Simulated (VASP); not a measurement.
# LaBi3 (Pm-3m) in VASP: further runs, part 2 of 2

VASP 6.6.1. Earlier steps stand in the parts before.

## 5. Single point, r2SCAN

Input file POSCAR:

```
LaBi3
1.0
    5.0117570000      0.0000000000      0.0000000000
    0.0000000000      5.0117570000      0.0000000000
    0.0000000000      0.0000000000      5.0117570000
La Bi
1 3
Direct
    0.0000000000      0.0000000000      0.0000000000
    0.5000000000      0.0000000000      0.5000000000
    0.0000000000      0.5000000000      0.5000000000
    0.5000000000      0.5000000000      0.0000000000
```

Input file INCAR.step1:

```
PREC = Accurate
ENCUT = 520
ISMEAR = 1
SIGMA = 0.05
LREAL = F
LASPH = T
NELM = 100
NBANDS = 36
GGA = PE
ALGO = Normal
EDIFF = 1E-4
LWAVE = T
LCHARG = F
```

Input file INCAR.step2:

```
PREC = Accurate
ENCUT = 520
EDIFF = 1E-7
ISMEAR = 1
SIGMA = 0.05
LREAL = F
LASPH = T
NELM = 100
ALGO = Normal
ISIF = 2
LWAVE = F
LCHARG = F
METAGGA = R2SCAN
LMIXTAU = T
NBANDS = 36
ISTART = 1
```

Input file KPOINTS:

```
Automatic mesh
0
Gamma
  5 5 5
```

Potentials or basis: VASP PAW PBE potentials, release 64 (La, Bi_d).

On the command line:

```sh
$ cat potpaw_PBE.64/La/POTCAR potpaw_PBE.64/Bi_d/POTCAR > POTCAR
$ cp INCAR.step1 INCAR
$ mpirun -np 1 vasp_std > vasp.out
$ cp INCAR.step2 INCAR
$ mpirun -np 1 vasp_std > vasp.out
```

OUTCAR:

```text
PREC = Accurate
   ENCUT = 520
   EDIFF = 1E-7
   ISMEAR = 1
   LREAL = F
   LASPH = T
   NELM = 100
   ISIF = 2
   METAGGA = R2SCAN
   ISTART = 1

 ion  position               nearest neighbor table
   1  0.000  0.000  0.000-   2 3.54   3 3.54   4 3.54   2 3.54   3 3.54   3 3.54   4 3.54   3 3.54
                             2 3.54   4 3.54   2 3.54   4 3.54
   2  0.500  0.000  0.500-   1 3.54   3 3.54   4 3.54   1 3.54   4 3.54   3 3.54   4 3.54   4 3.54
                             1 3.54   3 3.54   1 3.54   3 3.54
   3  0.000  0.500  0.500-   1 3.54   2 3.54   4 3.54   1 3.54   4 3.54   1 3.54   2 3.54   1 3.54
                             2 3.54   4 3.54   4 3.54   2 3.54
   4  0.500  0.500  0.000-   1 3.54   2 3.54   3 3.54   2 3.54   3 3.54   1 3.54   2 3.54   2 3.54
                             1 3.54   3 3.54   3 3.54   1 3.54

  LATTYP: Found a simple cubic cell.
 ALAT       =     5.0117570000

  Lattice vectors:

 A1 = (   5.0117570000,   0.0000000000,   0.0000000000)
 A2 = (   0.0000000000,   5.0117570000,   0.0000000000)
 A3 = (   0.0000000000,   0.0000000000,   5.0117570000)

Analysis of symmetry for initial positions (statically):
[... 163 lines left out ...]
 E-fermi :   8.3690     XC(G=0): -10.9702

 val. band max:        8.3669508881   @ k =   0.4000   0.4000   0.2000
 cond. band min:       8.3761458695   @ k =   0.4000   0.2000   0.0000
 fundamental gap:      0.0091949814
 Fermi energy:         8.3690463083

 k-point     1 :       0.0000    0.0000    0.0000
  band No.  band energies     occupation
      1     -26.1677      2.00000
      2     -15.1506      2.00000
      3     -15.1462      2.00000
      4     -15.1462      2.00000
      5     -15.1462      2.00000
      6     -15.0267      2.00000
[... 379 lines left out ...]
     35      10.4595      0.00000
     36      10.7817      0.00000

------------------------ aborting loop because EDIFF is reached ----------------------------------------

  FORCE on cell =-STRESS in cart. coord.  units (eV):
  Direction    XX          YY          ZZ          XY          YZ          ZX
  --------------------------------------------------------------------------------------
  -------------------------------------------------------------------------------------
  Total       -0.0553003     -0.0553003     -0.0553003      0.0000000      0.0000000      0.0000000
  in kB       -0.7038305     -0.7038305     -0.7038305      0.0000000      0.0000000      0.0000000
  external PRESSURE =      -0.7038305 kB  Pullay stress =       0.0000000 kB

 VOLUME and BASIS-vectors are now :
 -----------------------------------------------------------------------------
  energy-cutoff  :      520.00
  volume of cell :      125.88
      direct lattice vectors                 reciprocal lattice vectors
     5.011757000  0.000000000  0.000000000     0.199530823  0.000000000  0.000000000
     0.000000000  5.011757000  0.000000000     0.000000000  0.199530823  0.000000000
     0.000000000  0.000000000  5.011757000     0.000000000  0.000000000  0.199530823

 POSITION                                       TOTAL-FORCE (eV/Angst)
 -----------------------------------------------------------------------------------
      0.00000      0.00000      0.00000         0.000000      0.000000      0.000000
      2.50588      0.00000      2.50588         0.000000      0.000000      0.000000
      0.00000      2.50588      2.50588         0.000000      0.000000      0.000000
      2.50588      2.50588      0.00000         0.000000      0.000000      0.000000
 -----------------------------------------------------------------------------------
    total drift:                                0.000000      0.000000     -0.000000

  FREE ENERGIE OF THE ION-ELECTRON SYSTEM (eV)
  ---------------------------------------------------
  free  energy   TOTEN  =      -207.6415935396 eV

  energy  without entropy=     -207.6363563801  energy(sigma->0) =     -207.63984782
```

OSZICAR.step1:

```text
N       E                     dE             d eps       ncg     rms          rms(c)
DAV:   1     0.650517926818E+03    0.65052E+03   -0.26222E+04   728   0.222E+03
DAV:   2     0.871472490199E+02   -0.56337E+03   -0.54392E+03   728   0.486E+02
DAV:   3    -0.115433504238E+02   -0.98691E+02   -0.96112E+02   860   0.225E+02
DAV:   4    -0.185600256184E+02   -0.70167E+01   -0.67883E+01  1120   0.610E+01
DAV:   5    -0.190242500963E+02   -0.46422E+00   -0.46293E+00  1312   0.142E+01    0.283E+00
DAV:   6    -0.188053218524E+02    0.21893E+00   -0.22600E+00  1136   0.101E+01    0.185E+00
DAV:   7    -0.187860310671E+02    0.19291E-01   -0.20741E-01  1160   0.287E+00    0.123E+00
DAV:   8    -0.187933274563E+02   -0.72964E-02   -0.21598E-01  1080   0.261E+00    0.397E-01
DAV:   9    -0.187865729852E+02    0.67545E-02   -0.68517E-02  1104   0.175E+00    0.205E-01
DAV:  10    -0.187870611467E+02   -0.48816E-03   -0.38139E-03  1056   0.336E-01    0.816E-02
DAV:  11    -0.187865724344E+02    0.48871E-03   -0.17141E-03   984   0.247E-01    0.231E-02
DAV:  12    -0.187865660867E+02    0.63477E-05   -0.28286E-04   736   0.106E-01
   1 F= -.18786566E+02 E0= -.18784781E+02  d E =-.535492E-02
```

Run time: 4.8 min. Hardware: 1 thread of AMD EPYC 7R13 (Zen 3), shared host; peak memory 0.25 GiB.

What came out:

| Property | Result |
| --- | --- |
| Free energy | -207.6416 eV |
| Pressure | -0.1 GPa |
| Band gap on the k mesh | zero (band 28 reaches 9.38 eV, above the bottom of band 29 at 7.78 eV) |

Levels at points of the mesh, in eV from the Fermi level:
| k point | band 25 | band 26 | band 27 | band 28 | band 29 | band 30 | band 31 | band 32 |
| --- | --- | --- | --- | --- | --- | --- | --- | --- |
| (0.00, 0.00, 0.00) | -3.70 | -0.24 | -0.24 | -0.24 | 1.03 | 1.03 | 1.38 | 1.38 |

Caveat: the PAW data sets were made with another functional, which shifts forces and pressure a little; spin-orbit coupling is left out, which moves the levels of the heavy elements.

## 6. Summary

```tsv
smearing	gap on the mesh (eV)	pressure (GPa)
methfessel-paxton 0.3 eV	none	-0.1
methfessel-paxton 0.2 eV	none	-0.1
methfessel-paxton 0.1 eV	none	-0.1
methfessel-paxton 0.05 eV	none	-0.1
```

Alike in all rows: task single point; level r2SCAN; potentials or basis VASP PAW PBE potentials, release 64 (La, Bi_d); no spin polarisation; cell as given; k mesh 5 × 5 × 5; cutoff (eV) 520.

Every run on the cell as given and a fine mesh finds a metal.

Caveats: the PAW data sets were made with another functional, which shifts forces and pressure a little; spin-orbit coupling is left out, which moves the levels of the heavy elements.

Absolute energies hang on the potentials; compare differences alone.
